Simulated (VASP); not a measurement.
# CaH3Pd: single point with PBEsol

The system is CaH3Pd.

```xyz
5
Lattice="3.6099 0.0000 0.0000 0.0000 3.6099 0.0000 0.0000 0.0000 3.6099" Properties=species:S:1:pos:R:3 pbc="T T T"
Ca    1.8050    1.8050    1.8050
H     1.8050    0.0000    0.0000
H     0.0000    1.8050    0.0000
H     0.0000    0.0000    1.8050
Pd    0.0000    0.0000    0.0000
```

| Quantity | Value |
| --- | --- |
| Program | VASP 6.6.1 |
| Task | single point |
| Functional | PBEsol |
| Potentials or basis | VASP PAW PBE potentials, release 64 (Ca_sv, H, Pd) |
| Cutoff | 520 eV |
| k mesh | 7 × 7 × 7 |
| Occupations | fermi-dirac, width 0.05 eV |
| Spin | no spin polarisation |
| Dipole correction | no |
| Further INCAR settings | ALGO = Normal; EDIFF = 1e-06; NBANDS = 20 |

| Property | Result |
| --- | --- |
| Pressure | 6.1 GPa |

Levels at points of the mesh, in eV from the Fermi level:
```
           k point  band 9  band 10  band 11  band 12  band 13  band 14
(0.00, 0.00, 0.00)   -3.26    -3.26     1.90     1.90     4.82     4.82
```

It took 10 s on 1 thread of Intel(R) Xeon(R) 6975P-C (Granite Rapids) (shared host), peak memory 0.16 GiB.

Caveat: the PAW data sets were made with another functional, which shifts forces and pressure a little.
